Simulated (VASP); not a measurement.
# BaSn5 (P6/mmm) in VASP: notebook

BaSn5 is run at these levels: PBEsol; tasks: single point.

Program: VASP 6.6.1. These are calculated values, not measurements. Logs are shortened: lines on timing, memory, paths and dates and some standing lists are left out, and cuts for length are marked.

## Step 1: The cell of the first run

The structure is hexagonal, space group P6/mmm (No. 191). Conventional cell: a = 5.251 Å, b = 5.251 Å, c = 6.847 Å, α = 90.00°, β = 90.00°, γ = 120.00°. Ba (site symmetry 6/mmm) has 14 Sn at 3.42 to 3.60 Å within 4.5 Å. Sn (site symmetry 3m) has 8 Sn at 2.95 to 3.90 Å and 3 Ba at 3.60 Å within 3.9 Å. Within 4.4 Å of Sn (site symmetry 6/mmm) lie 12 Sn at 3.37 Å and 2 Ba at 3.42 Å.

## Step 2: Single point, PBEsol (27.24 Å³/atom)

Input file INCAR:

```
SYSTEM = BaSn5
PREC = Accurate
ENCUT = 520
EDIFF = 1E-6
ISMEAR = 0
SIGMA = 0.1
LREAL = .False.
LASPH = .True.
NELM = 60
ALGO = Fast
ISIF = 2
LWAVE = .False.
LCHARG = .True.
GGA = PS
LELF = .True.
LVHAR = .True.
NBANDS = 49
```

Input file KPOINTS:

```
Automatic mesh
0
Gamma
  12 12 6
  0 0 0
```

Input file POSCAR:

```
BaSn5
1.0
    5.2505142473      0.0000000000      0.0000000000
   -2.6252571236      4.5470787211      0.0000000000
    0.0000000000      0.0000000000      6.8470093651
Ba Sn
1 5
Direct
    0.0000000000      0.0000000000      0.5000000000
    0.6666666667      0.3333333333      0.7844583762
    0.0000000000      0.0000000000      0.0000000000
    0.6666666667      0.3333333333      0.2155416238
    0.3333333333      0.6666666667      0.2155416238
    0.3333333333      0.6666666667      0.7844583762
```

Potentials or basis: VASP PAW PBE potentials, release 64 (Ba_sv, Sn_d).

Launch:

```sh
$ cat potpaw_PBE.64/Ba_sv/POTCAR potpaw_PBE.64/Sn_d/POTCAR > POTCAR
$ mpirun -np 1 vasp_std > vasp.out
```

OUTCAR:

```text
SYSTEM = BaSn5
   PREC = Accurate
   ENCUT = 520
   EDIFF = 1E-6
   ISMEAR = 0
   LREAL = .False.
   LASPH = .True.
   NELM = 60
   ISIF = 2
   GGA = PS

 ion  position               nearest neighbor table
   1  0.000  0.000  0.500-   3 3.42   3 3.42   4 3.60   5 3.60   6 3.60   2 3.60   5 3.60   6 3.60
                             2 3.60   4 3.60   2 3.60   4 3.60   5 3.60   6 3.60
   2  0.667  0.333  0.784-   4 2.95   6 3.03   6 3.03   6 3.03   3 3.37   3 3.37   3 3.37   1 3.60
                             1 3.60   1 3.60
   3  0.000  0.000  0.000-   2 3.37   4 3.37   5 3.37   6 3.37   5 3.37   6 3.37   2 3.37   4 3.37
                             2 3.37   4 3.37   5 3.37   6 3.37   1 3.42   1 3.42
   4  0.667  0.333  0.216-   2 2.95   5 3.03   5 3.03   5 3.03   3 3.37   3 3.37   3 3.37   1 3.60
                             1 3.60   1 3.60
   5  0.333  0.667  0.216-   6 2.95   4 3.03   4 3.03   4 3.03   3 3.37   3 3.37   3 3.37   1 3.60
                             1 3.60   1 3.60
   6  0.333  0.667  0.784-   5 2.95   2 3.03   2 3.03   2 3.03   3 3.37   3 3.37   3 3.37   1 3.60
                             1 3.60   1 3.60

  LATTYP: Found a hexagonal cell.
 ALAT       =     5.2505142473
 C/A-ratio  =     1.3040645245

  Lattice vectors:

 A1 = (   5.2505142473,   0.0000000000,   0.0000000000)
 A2 = (  -2.6252571236,   4.5470787211,   0.0000000000)
 A3 = (   0.0000000000,   0.0000000000,   6.8470093651)

Analysis of symmetry for initial positions (statically):
=====================================================================
 Subroutine PRICEL returns:
 Original cell was already a primitive cell.

 Routine SETGRP: Setting up the symmetry group for a
 hexagonal supercell.

 Subroutine GETGRP returns: Found 24 space group operations
 (whereof 24 operations were pure point group operations)
 out of a pool of 24 trial point group operations.

The static configuration has the point symmetry D_6h.

Analysis of symmetry for dynamics (positions and initial velocities):
=====================================================================
 Subroutine PRICEL returns:
 Original cell was already a primitive cell.

 Routine SETGRP: Setting up the symmetry group for a
 hexagonal supercell.

 Subroutine GETGRP returns: Found 24 space group operations
 (whereof 24 operations were pure point group operations)
 out of a pool of 24 trial point group operations.

The dynamic configuration has the point symmetry D_6h.

 Subroutine INISYM returns: Found 24 space group operations
 (whereof 24 operations are pure point group operations),
 and found     1 'primitive' translations

----------------------------------------------------------------------------------------

                                     Primitive cell

  volume of cell :     163.4689

  direct lattice vectors                    reciprocal lattice vectors
     5.250514247  0.000000000  0.000000000     0.190457535  0.109960709  0.000000000
    -2.625257124  4.547078721  0.000000000     0.000000000  0.219921418  0.000000000
     0.000000000  0.000000000  6.847009365     0.000000000  0.000000000  0.146049165

  length of vectors
     5.250514247  5.250514247  6.847009365     0.219921418  0.219921418  0.146049165

  position of ions in fractional coordinates (direct lattice)
     0.000000000  0.000000000  0.500000000
     0.666666667  0.333333333  0.784458376
     0.000000000  0.000000000  0.000000000
     0.666666667  0.333333333  0.215541624
     0.333333333  0.666666667  0.215541624
     0.333333333  0.666666667  0.784458376

  ion indices of the primitive-cell ions
   primitive index   ion index
                 1           1
                 2           2
                 3           3
                 4           4
                 5           5
                 6           6

----------------------------------------------------------------------------------------

 KPOINTS: Automatic mesh

Automatic generation of k-mesh.
 Grid dimensions read from file:
 generate k-points for:   12   12    6

 Generating k-lattice:

  Cartesian coordinates                     Fractional coordinates (reciprocal lattice)
     0.015871461  0.009163392  0.000000000     0.083333333  0.000000000  0.000000000
     0.000000000  0.018326785  0.000000000     0.000000000  0.083333333  0.000000000
     0.000000000  0.000000000  0.024341527     0.000000000  0.000000000  0.166666667

  Length of vectors
     0.018326785  0.018326785  0.024341527

  Shift w.r.t. Gamma in fractional coordinates (k-lattice)
     0.000000000  0.000000000  0.000000000

 Subroutine IBZKPT returns following result:
 ===========================================

 Found     76 irreducible k-points:

 Following reciprocal coordinates:
            Coordinates               Weight
  0.000000  0.000000  0.000000      1.000000
  0.083333  0.000000  0.000000      6.000000
  0.166667  0.000000  0.000000      6.000000
  0.250000  0.000000  0.000000      6.000000
  0.333333  0.000000  0.000000      6.000000
  0.416667  0.000000  0.000000      6.000000
[... 16 lines left out ...]
  0.250000  0.000000  0.166667     12.000000
  0.333333  0.000000  0.166667     12.000000
 [... further k-points ...]
   k-points           NKPTS =     76   k-points in BZ     NKDIM =     76   number of bands    NBANDS=     49
   number of dos      NEDOS =    301   number of ions     NIONS =      6
   total plane-waves  NPLWV =  86400
   dimension x,y,z NGX =    40 NGY =   40 NGZ =   54
   dimension x,y,z NGXF=    80 NGYF=   80 NGZF=  108
   ions per type =               1   5
   NGX,Y,Z   is equivalent  to a cutoff of  12.67, 12.67, 13.11 a.u.
   NGXF,Y,Z  is equivalent  to a cutoff of  25.33, 25.33, 26.22 a.u.
 SYSTEM =  BaSn5
   PREC   = accura    normal or accurate (medium, high low for compatibility)
   ISTART =      0    job   : 0-new  1-cont  2-samecut
   ICHARG =      2    charge: 1-file 2-atom 10-const
   ISPIN  =      1    spin polarized calculation?
   LNONCOLLINEAR =      F non collinear calculations
   LSORBIT =      F    spin-orbit coupling
   LASPH  =      T    aspherical Exc in radial PAW
   ENCUT  =  520.0 eV  38.22 Ry    6.18 a.u.   9.76  9.76 12.73*2*pi/ulx,y,z
   NELM   =     60;   NELMIN=  2; NELMDL= -5     # of ELM steps
   EDIFF  = 0.1E-05   stopping-criterion for ELM
   LREAL  =      F    real-space projection
   EDIFFG = 0.1E-04   stopping-criterion for IOM
   NSW    =      0    number of steps for IOM
   IBRION =     -1    ionic relax: 0-MD 1-quasi-New 2-CG
   NFREE  =      0    steps in history (QN), initial steepest desc. (CG)
   ISIF   =      2    stress and relaxation
   ISYM   =      2    0-nonsym 1-usesym 2-fastsym
   POTIM  = 0.5000    time-step for ionic-motion
   TEBEG  =    0.0;   TEEND  =   0.0 temperature during run
   PSTRESS=    0.0 pullay stress
   NELECT =      80.0000    total number of electrons
   NUPDOWN=      -1.0000    fix difference up-down
   EMIN   =  10.00;   EMAX   =-10.00  energy-range for DOS
   EFERMI =   0.00;   METHOD = LEGACY
   ISMEAR =     0;   SIGMA  =   0.10  broadening in eV -4-tet -1-fermi 0-gaus
   EFERMI_NEDOS =   21; number of points for ismear=-14 and -15
   IALGO  =     68    algorithm
   IMIX   =      4    mixing-type and parameters
     AMIX     =   0.40;   BMIX     =  1.00
     AMIX_MAG =   1.60;   BMIX_MAG =  1.00
  volume/ion in A,a.u.               =      27.24       183.86
  Fermi-wavevector in a.u.,A,eV,Ry     =   1.290109  2.437953 22.645282  1.664381
  Thomas-Fermi vector in A             =   2.421961
   LORBIT       =      0    0 simple, 1 ext, 2 COOP (PROOUT), +10 PAW based schemes
   GGA     = PS    functional components
   LHFCALC =     F    Hartree Fock is set to
   AEXX    =    0.0000 exact exchange contribution
   IVDW    =     0    specifies the selected vdW correction
   LEPSILON=     F    determine dielectric tensor
   LRPA    =     F    only Hartree local field effects (RPA)
 non-spin polarized calculation
 RMM-DIIS sequential band-by-band and
 Gauss-broadening in eV      SIGMA  =   0.10
  energy-cutoff  :      520.00
  volume of cell :      163.47
 maximum number of plane-waves:      4430
 NGX is ok and might be reduce to    40
   NGX = 19   NGY = 19   NGZ = 25

 number of electron      79.9999996 magnetization

 Free energy of the ion-electron system (eV)
  ---------------------------------------------------
  ext. energy  EPLUGINS =         0.00000000
  ---------------------------------------------------
  free energy    TOTEN  =       -25.39792631 eV

  energy without entropy =      -25.38245136  energy(sigma->0) =      -25.39018883

 E-fermi :   7.6201     XC(G=0): -10.4896

 val. band max:        7.6135835884   @ k =   0.4167   0.1667   0.0000
 cond. band min:       7.6224512898   @ k =   0.2500   0.0000   0.3333
 fundamental gap:      0.0088677014
 Fermi energy:         7.6201181959

 k-point     1 :       0.0000    0.0000    0.0000
  band No.  band energies     occupation
      1     -20.2790      2.00000
      2     -13.9201      2.00000
      3     -13.8607      2.00000
      4     -13.8607      2.00000
      5     -13.8085      2.00000
      6     -13.8085      2.00000
[... 41 lines left out ...]
     48      10.4253      0.00000
     49      11.6039      0.00000

 k-point     2 :       0.0833    0.0000    0.0000
  band No.  band energies     occupation
      1     -20.2787      2.00000
      2     -13.9193      2.00000
      3     -13.8592      2.00000
      4     -13.8568      2.00000
      5     -13.8176      2.00000
      6     -13.8150      2.00000
[... 41 lines left out ...]
     48      10.4567      0.00000
     49      11.5348      0.00000

 k-point     3 :       0.1667    0.0000    0.0000
  band No.  band energies     occupation
      1     -20.2780      2.00000
      2     -13.9172      2.00000
      3     -13.8552      2.00000
      4     -13.8483      2.00000
      5     -13.8335      2.00000
      6     -13.8316      2.00000
[... 1081 lines left out ...]
     48      11.1854      0.00000
     49      11.7041      0.00000

 k-point    24 :       0.3333    0.0000    0.1667
  band No.  band energies     occupation
      1     -20.2756      2.00000
      2     -13.9093      2.00000
      3     -13.8748      2.00000
      4     -13.8649      2.00000
      5     -13.8622      2.00000
      6     -13.8487      2.00000
[... 41 lines left out ...]
     48      11.3774      0.00000
     49      12.0201      0.00000

 [... further k-points ...]

------------------------ aborting loop because EDIFF is reached ----------------------------------------

  FORCE on cell =-STRESS in cart. coord.  units (eV):
  Direction    XX          YY          ZZ          XY          YZ          ZX
  --------------------------------------------------------------------------------------
  -------------------------------------------------------------------------------------
  Total        3.3141815      3.3141815      3.3570251      0.0000000     -0.0000000      0.0000000
  in kB       32.4826632     32.4826632     32.9025786      0.0000000     -0.0000000      0.0000000
  external PRESSURE =      32.6226350 kB  Pullay stress =       0.0000000 kB

 VOLUME and BASIS-vectors are now :
 -----------------------------------------------------------------------------
  energy-cutoff  :      520.00
  volume of cell :      163.47
      direct lattice vectors                 reciprocal lattice vectors
     5.250514247  0.000000000  0.000000000     0.190457535  0.109960709  0.000000000
    -2.625257124  4.547078721  0.000000000     0.000000000  0.219921418  0.000000000
     0.000000000  0.000000000  6.847009365     0.000000000  0.000000000  0.146049165

 POSITION                                       TOTAL-FORCE (eV/Angst)
 -----------------------------------------------------------------------------------
      0.00000      0.00000      3.42350        -0.000000      0.000000      0.000000
      2.62526      1.51569      5.37119        -0.000000      0.000000      0.025061
      0.00000      0.00000      0.00000        -0.000000      0.000000      0.000000
      2.62526      1.51569      1.47582         0.000000      0.000000     -0.025061
     -0.00000      3.03139      1.47582         0.000000     -0.000000     -0.025061
     -0.00000      3.03139      5.37119         0.000000      0.000000      0.025061
 -----------------------------------------------------------------------------------
    total drift:                                0.000000      0.000000      0.000000

  FREE ENERGIE OF THE ION-ELECTRON SYSTEM (eV)
  ---------------------------------------------------
  free  energy   TOTEN  =       -25.3979263093 eV

  energy  without entropy=      -25.3824513586  energy(sigma->0) =      -25.39018883
```

It took 8.1 min on 1 thread of Intel Xeon 6975P-C (Granite Rapids), shared host; peak memory 0.6 GiB.

Results:

```
Free energy            : -25.3979 eV
Pressure               : 3.3 GPa
Largest force          : 0.025 eV/Å
Band gap on the k mesh : zero (bands 40 and 41 overlap by 3.14 eV)
```

Forces in eV/Å, atoms in the order of the input:
```
Ba   0.000  0.000  0.000
Sn   0.000  0.000  0.025
Sn   0.000  0.000  0.000
Sn   0.000  0.000 -0.025
Sn   0.000  0.000 -0.025
Sn   0.000  0.000  0.025
```

Caveat: the cell stands under pressure; the PAW data sets were made with another functional, which shifts forces and pressure a little; spin-orbit coupling is left out, which moves the levels of the heavy elements.

## Step 3: Single point, PBEsol (28.11 Å³/atom)

This run uses another cell than the first one, of 28.11 Å³/atom.

Input file INCAR:

```
PREC = Accurate ; ENCUT = 520
EDIFF = 1E-6 ; ISMEAR = 0
SIGMA = 0.1 ; LREAL = False
LASPH = True ; NELM = 60
ALGO = Fast ; ISIF = 2
LWAVE = False ; LCHARG = False
GGA = PS ; NBANDS = 49
```

Input file KPOINTS:

```
Automatic mesh
0
Gamma
  12 12 6
```

Input file POSCAR:

```
BaSn5
1.0
    5.2937009803      0.0000000000      0.0000000000
   -2.6468504901      4.5844795290      0.0000000000
    0.0000000000      0.0000000000      6.9507180624
Ba Sn
1 5
Direct
    0.0000000000      0.0000000000      0.5000000000
    0.6666666667      0.3333333333      0.7869198052
    0.0000000000      0.0000000000      0.0000000000
    0.6666666667      0.3333333333      0.2130801948
    0.3333333333      0.6666666667      0.2130801948
    0.3333333333      0.6666666667      0.7869198052
```

Potentials or basis: VASP PAW PBE potentials, release 64 (Ba_sv, Sn_d).

Launch:

```sh
$ cat potpaw_PBE.64/Ba_sv/POTCAR potpaw_PBE.64/Sn_d/POTCAR > POTCAR
$ mpirun -np 1 vasp_std > vasp.out
```

Run time: 7.2 min. Hardware: 1 thread of Intel Xeon 6975P-C (Granite Rapids), shared host; peak memory 0.62 GiB.

Results (log left out):

```yaml
Free_energy: -25.4800 eV
Pressure: 1.6 GPa
Largest_force: 0.021 eV/Å
Band_gap_on_the_k_mesh: zero (bands 40 and 41 overlap by 2.97 eV)
```

Forces on the atoms (eV/Å):
```
Ba   0.000  0.000  0.000
Sn   0.000  0.000  0.021
Sn   0.000  0.000  0.000
Sn   0.000  0.000 -0.021
Sn   0.000  0.000 -0.021
Sn   0.000  0.000  0.021
```

Levels at points of the mesh, in eV from the Fermi level:
| k point | band 37 | band 38 | band 39 | band 40 | band 41 | band 42 | band 43 | band 44 |
| --- | --- | --- | --- | --- | --- | --- | --- | --- |
| (0.00, 0.00, 0.00) | -2.67 | -1.82 | -1.82 | -0.91 | -0.91 | -0.01 | 0.33 | 0.33 |
| (0.50, 0.00, 0.00) | -2.39 | -2.30 | -1.06 | 0.42 | 1.87 | 2.01 | 2.01 | 2.88 |
| (0.00, 0.00, 0.50) | -2.15 | -2.15 | -1.92 | -1.88 | -1.88 | -1.45 | 1.01 | 1.86 |
| (0.50, 0.00, 0.50) | -1.97 | -1.86 | -0.29 | 0.73 | 1.08 | 1.57 | 1.77 | 1.98 |

Caveat: the PAW data sets were made with another functional, which shifts forces and pressure a little; spin-orbit coupling is left out, which moves the levels of the heavy elements.
